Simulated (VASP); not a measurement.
Cu2IBr under changes of volume

One of the cells (21.865 Å³/atom); the others are scaled copies at fixed shape and fractional positions:

```
CELL_PARAMETERS angstrom
1.98157 1.14406 6.42993
-1.98157 1.14406 6.42993
0.00000 -2.28812 6.42993
ATOMIC_POSITIONS crystal
I 0.00000 0.00000 0.00000
Br 0.50000 0.50000 0.50000
Cu 0.24903 0.24903 0.24903
Cu 0.75097 0.75097 0.75097
```

The cell comes from a database or a generator and needn't be the stable form of this composition.

```yaml
Program: VASP 6.6.1
Functional: PBE
Potentials_or_basis: VASP PAW PBE potentials, release 64 (I, Br, Cu)
Cutoff: 520 eV
k_mesh: 8 × 8 × 8
Occupations: fermi-dirac, width 0.05 eV
Spin: no spin polarisation
```

```tsv
volume (Å³/atom)	energy over the lowest point (meV/atom)	pressure (GPa)	largest force (eV/Å)
20.150	21.53	4.5	0.093
20.579	11.20	3.1	0.069
21.008	4.44	1.9	0.047
21.865	0.00	-0.2	0.010
22.294	1.63	-1.1	0.006
22.723	?	?	?
```

What does the run at 22.723 Å³/atom give?

Energy over the lowest point 5.45 meV/atom; pressure -1.8 GPa; largest force 0.020 eV/Å.

Worked out: A Birch-Murnaghan fit of order 3 (a polynomial in V^(-2/3)) to the other rows has its minimum at 21.79 Å³/atom with B0 = V·E''(V) = 48 GPa and B' = 5.3 at fixed shape and positions, which overstates the stiffness. It gives 5.43 meV/atom at 22.723 Å³/atom, against the run's 5.45, and -dE/dV = -1.8 GPa, against -1.8.

Energies are extrapolated to zero smearing.

Caveats: the run has no spin polarisation.

Cost: 6 timed runs behind this (PBE equation of state; inputs of 4 atoms) needed 3.8 to 5.6 min of wall time each (median 4.5 min), on one MPI rank of Intel Xeon 6975P-C (Granite Rapids). Launch command: `mpirun -np 1 vasp_std > vasp.out`. The hosts were shared with other jobs, which can slow a run.
